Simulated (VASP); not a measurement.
# PdPt in VASP: a series of runs

Aim: see how the results for PdPt move with the level of theory and the settings. Levels: PBE+MBD, PBE, PBE+U. Tasks: atomic charges, single point.

All numbers are computed with VASP 6.6.1; they aren't measurements. Logs are shortened: lines on timing, memory, paths and dates and some standing lists are left out, and cuts for length are marked.

## 1. The slab as given

The cell holds a slab with vacuum, 6 atoms: a = 2.767 Å, b = 2.767 Å, c = 26.401 Å, α = 90.00°, β = 90.00°, γ = 120.00°.

## 2. Atomic charges, PBE+MBD (the (0 0 1) slab of PdPt, cut from the database cell, not relaxed)

Contents of INCAR:

```
SYSTEM = PdPt
ALGO     = Normal         ! electronic algorithm
DIPOL    = 0.5 0.5 0.500
EDIFF    = 1E-6           ! SCF threshold, eV
ENCUT    = 550            ! plane-wave cutoff, eV
GGA      = PE             ! functional
IDIPOL   = 3            
ISIF     = 2              ! what is computed and relaxed
ISMEAR   = 0              ! smearing method
IVDW     = 202            ! dispersion correction
LASPH    = .True.         ! aspherical terms in the spheres
LCHARG   = .False.        ! write CHGCAR
LDIPOL   = .True.       
LORBIT   = 11             ! projections on sites
LREAL    = .False.        ! projectors in reciprocal space
LWAVE    = .False.        ! write WAVECAR
NELM     = 80             ! most SCF steps
PREC     = Accurate       ! precision mode
SIGMA    = 0.05           ! smearing width, eV
```

Contents of KPOINTS:

```
k-points
0
Gamma
  11 11 1
  0 0 0
```

Contents of POSCAR:

```
PdPt
1.0
    2.7668025956      0.0000000000      0.0000000000
   -1.3834012978      2.3961213350      0.0000000000
    0.0000000000      0.0000000000     26.4009171702
Pt Pd
3 3
Cartesian
    0.0000000000      1.5974142233      7.5000000000
    0.0000000000      0.0000000000     12.0603668681
    1.3834012977      0.7987071116     16.6207337362
    1.3834012977      0.7987071117      9.7801834340
   -0.0000000001      1.5974142233     14.3405503022
    0.0000000000      0.0000000000     18.9009171702
```

Potentials or basis: VASP PAW PBE potentials, release 64 (Pt_GW, Pd_GW).

Started as:

```
> cat potpaw_PBE.64/Pt_GW/POTCAR potpaw_PBE.64/Pd_GW/POTCAR > POTCAR
> mpirun -np 1 vasp_std > vasp.out
```

OUTCAR:

```text
SYSTEM = PdPt
   EDIFF = 1E-6
   ENCUT = 550
   GGA = PE
   ISIF = 2
   ISMEAR = 0
   IVDW = 202
   LASPH = .True.
   LORBIT = 11
   LREAL = .False.
   NELM = 80
   PREC = Accurate
  IVDW = 202

 ion  position               nearest neighbor table
   1  0.333  0.667  0.284-   4 2.78   4 2.78   4 2.78
   2  0.000  0.000  0.457-   4 2.78   5 2.78   5 2.78   4 2.78   4 2.78   5 2.78
   3  0.667  0.333  0.630-   6 2.78   5 2.78   5 2.78   5 2.78   6 2.78   6 2.78
   4  0.667  0.333  0.370-   1 2.78   1 2.78   1 2.78   2 2.78   2 2.78   2 2.78
   5  0.333  0.667  0.543-   3 2.78   3 2.78   3 2.78   2 2.78   2 2.78   2 2.78
   6  0.000  0.000  0.716-   3 2.78   3 2.78   3 2.78

  LATTYP: Found a hexagonal cell.
 ALAT       =     2.7668025956
 C/A-ratio  =     9.5420313730

  Lattice vectors:

 A1 = (   2.7668025956,   0.0000000000,   0.0000000000)
 A2 = (  -1.3834012978,   2.3961213350,   0.0000000000)
 A3 = (   0.0000000000,   0.0000000000,  26.4009171702)

Analysis of symmetry for initial positions (statically):
=====================================================================
 Subroutine PRICEL returns:
 Original cell was already a primitive cell.

 Routine SETGRP: Setting up the symmetry group for a
 hexagonal supercell.

 Subroutine GETGRP returns: Found  6 space group operations
 (whereof  6 operations were pure point group operations)
 out of a pool of 24 trial point group operations.

The static configuration has the point symmetry C_3v.

Analysis of symmetry for dynamics (positions and initial velocities):
=====================================================================
 Subroutine PRICEL returns:
 Original cell was already a primitive cell.

 Routine SETGRP: Setting up the symmetry group for a
 hexagonal supercell.

 Subroutine GETGRP returns: Found  6 space group operations
 (whereof  6 operations were pure point group operations)
 out of a pool of 24 trial point group operations.

The dynamic configuration has the point symmetry C_3v.

 Subroutine INISYM returns: Found  6 space group operations
 (whereof  6 operations are pure point group operations),
 and found     1 'primitive' translations

----------------------------------------------------------------------------------------

                                     Primitive cell

  volume of cell :     175.0274

  direct lattice vectors                    reciprocal lattice vectors
     2.766802596  0.000000000  0.000000000     0.361428026  0.208670568  0.000000000
    -1.383401298  2.396121335  0.000000000     0.000000000  0.417341136  0.000000000
     0.000000000  0.000000000 26.400917170     0.000000000  0.000000000  0.037877472

  length of vectors
     2.766802596  2.766802596 26.400917170     0.417341136  0.417341136  0.037877472

  position of ions in fractional coordinates (direct lattice)
     0.333333333  0.666666667  0.284081040
     0.000000000  0.000000000  0.456816208
     0.666666667  0.333333333  0.629551376
     0.666666667  0.333333333  0.370448624
     0.333333333  0.666666667  0.543183792
     0.000000000  0.000000000  0.715918960

  ion indices of the primitive-cell ions
   primitive index   ion index
                 1           1
                 2           2
                 3           3
                 4           4
                 5           5
                 6           6

----------------------------------------------------------------------------------------

 KPOINTS: k-points

Automatic generation of k-mesh.
 Grid dimensions read from file:
 generate k-points for:   11   11    1

 Generating k-lattice:

  Cartesian coordinates                     Fractional coordinates (reciprocal lattice)
     0.032857093  0.018970052  0.000000000     0.090909091 -0.000000000  0.000000000
     0.000000000  0.037940103  0.000000000     0.000000000  0.090909091  0.000000000
     0.000000000  0.000000000  0.037877472     0.000000000  0.000000000  1.000000000

  Length of vectors
     0.037940103  0.037940103  0.037877472

  Shift w.r.t. Gamma in fractional coordinates (k-lattice)
     0.000000000  0.000000000  0.000000000

 Subroutine IBZKPT returns following result:
 ===========================================

 Found     16 irreducible k-points:

 Following reciprocal coordinates:
            Coordinates               Weight
  0.000000  0.000000  0.000000      1.000000
  0.090909 -0.000000  0.000000      6.000000
  0.181818  0.000000  0.000000      6.000000
  0.272727 -0.000000  0.000000      6.000000
  0.363636 -0.000000  0.000000      6.000000
  0.454545 -0.000000  0.000000      6.000000
[... 8 lines left out ...]
  0.272727  0.272727  0.000000      6.000000
  0.363636  0.272727  0.000000      6.000000
   k-points           NKPTS =     16   k-points in BZ     NKDIM =     16   number of bands    NBANDS=     36
   number of dos      NEDOS =    301   number of ions     NIONS =      6
   total plane-waves  NPLWV = 120960
   dimension x,y,z NGX =    24 NGY =   24 NGZ =  210
   dimension x,y,z NGXF=    48 NGYF=   48 NGZF=  420
   ions per type =               3   3
   NGX,Y,Z   is equivalent  to a cutoff of  14.42, 14.42, 13.22 a.u.
   NGXF,Y,Z  is equivalent  to a cutoff of  28.84, 28.84, 26.45 a.u.
 SYSTEM =  PdPt
   PREC   = accura    normal or accurate (medium, high low for compatibility)
   ISTART =      0    job   : 0-new  1-cont  2-samecut
   ICHARG =      2    charge: 1-file 2-atom 10-const
   ISPIN  =      1    spin polarized calculation?
   LNONCOLLINEAR =      F non collinear calculations
   LSORBIT =      F    spin-orbit coupling
   LASPH  =      T    aspherical Exc in radial PAW
   ENCUT  =  550.0 eV  40.42 Ry    6.36 a.u.   5.29  5.29 50.48*2*pi/ulx,y,z
   NELM   =     80;   NELMIN=  2; NELMDL= -5     # of ELM steps
   EDIFF  = 0.1E-05   stopping-criterion for ELM
   LREAL  =      F    real-space projection
   EDIFFG = 0.1E-04   stopping-criterion for IOM
   NSW    =      0    number of steps for IOM
   IBRION =     -1    ionic relax: 0-MD 1-quasi-New 2-CG
   NFREE  =      0    steps in history (QN), initial steepest desc. (CG)
   ISIF   =      2    stress and relaxation
   ISYM   =      2    0-nonsym 1-usesym 2-fastsym
   POTIM  = 0.5000    time-step for ionic-motion
   TEBEG  =    0.0;   TEEND  =   0.0 temperature during run
   PSTRESS=    0.0 pullay stress
   NELECT =      60.0000    total number of electrons
   NUPDOWN=      -1.0000    fix difference up-down
   EMIN   =  10.00;   EMAX   =-10.00  energy-range for DOS
   EFERMI =   0.00;   METHOD = LEGACY
   ISMEAR =     0;   SIGMA  =   0.05  broadening in eV -4-tet -1-fermi 0-gaus
   EFERMI_NEDOS =   21; number of points for ismear=-14 and -15
   IALGO  =     38    algorithm
   IMIX   =      4    mixing-type and parameters
     AMIX     =   0.40;   BMIX     =  1.00
     AMIX_MAG =   1.60;   BMIX_MAG =  1.00
  volume/ion in A,a.u.               =      29.17       196.86
  Fermi-wavevector in a.u.,A,eV,Ry     =   1.145750  2.165154 17.860958  1.312743
  Thomas-Fermi vector in A             =   2.282437
   LORBIT       =     11    0 simple, 1 ext, 2 COOP (PROOUT), +10 PAW based schemes
   GGA     = PE    functional components
   LHFCALC =     F    Hartree Fock is set to
   AEXX    =    0.0000 exact exchange contribution
   IVDW    =   202    specifies the selected vdW correction
   LEPSILON=     F    determine dielectric tensor
   LRPA    =     F    only Hartree local field effects (RPA)
 non-spin polarized calculation
 Gauss-broadening in eV      SIGMA  =   0.05
  energy-cutoff  :      550.00
  volume of cell :      175.03
 maximum number of plane-waves:      5154
 NGX is ok and might be reduce to    24
   NGX = 11   NGY = 11   NGZ =101

 dipolmoment           0.000000      0.000000      0.004944 electrons x Angstroem

 number of electron      60.0000002 magnetization

 dipolmoment           0.000000      0.000000     -0.018416 electrons x Angstroem

 Free energy of the ion-electron system (eV)
  ---------------------------------------------------
  ext. energy  EPLUGINS =         0.00000000
  ---------------------------------------------------
  free energy    TOTEN  =       -33.04749483 eV

  energy without entropy =      -33.02519958  energy(sigma->0) =      -33.03634721

 E-fermi :   2.0767     XC(G=0):  -7.6071

 val. band max:        2.0614792441   @ k =   0.0909   0.0909   0.0000
 cond. band min:       2.0780845506   @ k =   0.0000   0.0000   0.0000
 fundamental gap:      0.0166053065
 Fermi energy:         2.0767275689

 k-point     1 :       0.0000    0.0000    0.0000
  band No.  band energies     occupation
      1      -6.5417      2.00000
      2      -6.0469      2.00000
      3      -5.4020      2.00000
      4      -3.8200      2.00000
      5      -3.5832      2.00000
      6      -3.2009      2.00000
[... 28 lines left out ...]
     35       2.0781      0.96938
     36       2.4931      0.00000
[... 554 lines left out ...]
      6      -2.2871      2.00000
[... 28 lines left out ...]
     35       8.0363      0.00000
     36       8.4195      0.00000

------------------------ aborting loop because EDIFF is reached ----------------------------------------

 vacuum level on the upper side and lower side of the slab       (xc-potential included)        -0.259         0.234

  Hirshfeld charges:
            ion         q(e)
   ------------------------------
      1     Pt      -0.00087158
      2     Pt       0.03544050
      3     Pt       0.04552991
      4     Pd      -0.01959526
      5     Pd      -0.02994625
      6     Pd      -0.03055733

  Tkatchenko/Scheffler method for vdW energy calculation

  Edisp (eV):   -2.33438

  FORCE on cell =-STRESS in cart. coord.  units (eV):
  Direction    XX          YY          ZZ          XY          YZ          ZX
  --------------------------------------------------------------------------------------
  -------------------------------------------------------------------------------------
  Total      -3.36781    -3.36781    -0.99453     0.00000     0.00000     0.00000
  in kB     -30.82852   -30.82852    -9.10384     0.00000     0.00000     0.00000
  external pressure =      -23.59 kB  Pullay stress =        0.00 kB

 VOLUME and BASIS-vectors are now :
 -----------------------------------------------------------------------------
  energy-cutoff  :      550.00
  volume of cell :      175.03
      direct lattice vectors                 reciprocal lattice vectors
     2.766802596  0.000000000  0.000000000     0.361428026  0.208670568  0.000000000
    -1.383401298  2.396121335  0.000000000     0.000000000  0.417341136  0.000000000
     0.000000000  0.000000000 26.400917170     0.000000000  0.000000000  0.037877472

 POSITION                                       TOTAL-FORCE (eV/Angst)
 -----------------------------------------------------------------------------------
      0.00000      1.59741      7.50000        -0.000000     -0.000000      0.006907
      0.00000      0.00000     12.06037        -0.000000      0.000000      0.021230
      1.38340      0.79871     16.62073         0.000000      0.000000     -0.279175
      1.38340      0.79871      9.78018        -0.000000      0.000000      0.173274
     -0.00000      1.59741     14.34055        -0.000000      0.000000     -0.044961
      0.00000      0.00000     18.90092         0.000000     -0.000000      0.122725
 -----------------------------------------------------------------------------------
    total drift:                                0.000000      0.000000     -0.006791

  FREE ENERGIE OF THE ION-ELECTRON SYSTEM (eV)
  ---------------------------------------------------
  free  energy   TOTEN  =       -35.3818705488 eV

  energy  without entropy=      -35.3595753031  energy(sigma->0) =      -35.37072293

 vacuum level on the upper side and lower side of the slab         7.114         7.890

 total charge

# of ion       s       p       d       f       tot
--------------------------------------------------
    1        0.637   0.436   7.967   0.036   9.076
    2        0.639   0.556   7.960   0.049   9.204
    3        0.630   0.549   7.967   0.049   9.196
    4        0.451   0.486   8.471   0.043   9.452
    5        0.462   0.492   8.469   0.043   9.465
    6        0.443   0.355   8.493   0.029   9.320
--------------------------------------------------
tot          3.262   2.875  49.326   0.250  55.712
```

It took 9.4 min on 1 thread of Intel Xeon 6975P-C (Granite Rapids), shared host; peak memory 0.41 GiB.

What came out:

```
Free energy                                           : -35.3819 eV
Largest force                                         : 0.279 eV/Å
Band gap on the k mesh                                : none (metal or under the smearing width)
Valence electrons inside the program's atomic spheres : Pt 9.08, 9.20; Pd 9.45, 9.46, 9.32
Hirshfeld charges                                     : Pt -0.00, +0.04, +0.05; Pd -0.02, -0.03 e
Dispersion energy per atom                            : -0.389 eV
```

Forces on the atoms (eV/Å):
```
Pt   0.000  0.000  0.007
Pt   0.000  0.000  0.021
Pt   0.000  0.000 -0.279
Pd   0.000  0.000  0.173
Pd   0.000  0.000 -0.045
Pd   0.000  0.000  0.123
```

Levels at points of the mesh, in eV from the Fermi level:
```csv
k point,band 27,band 28,band 29,band 30,band 31,band 32,band 33,band 34
"(0.00, 0.00, 0.00)",-1.31,-1.05,-1.05,-0.63,-0.63,-0.20,-0.20,0.00
```

(Continued in part 2 of 2.)
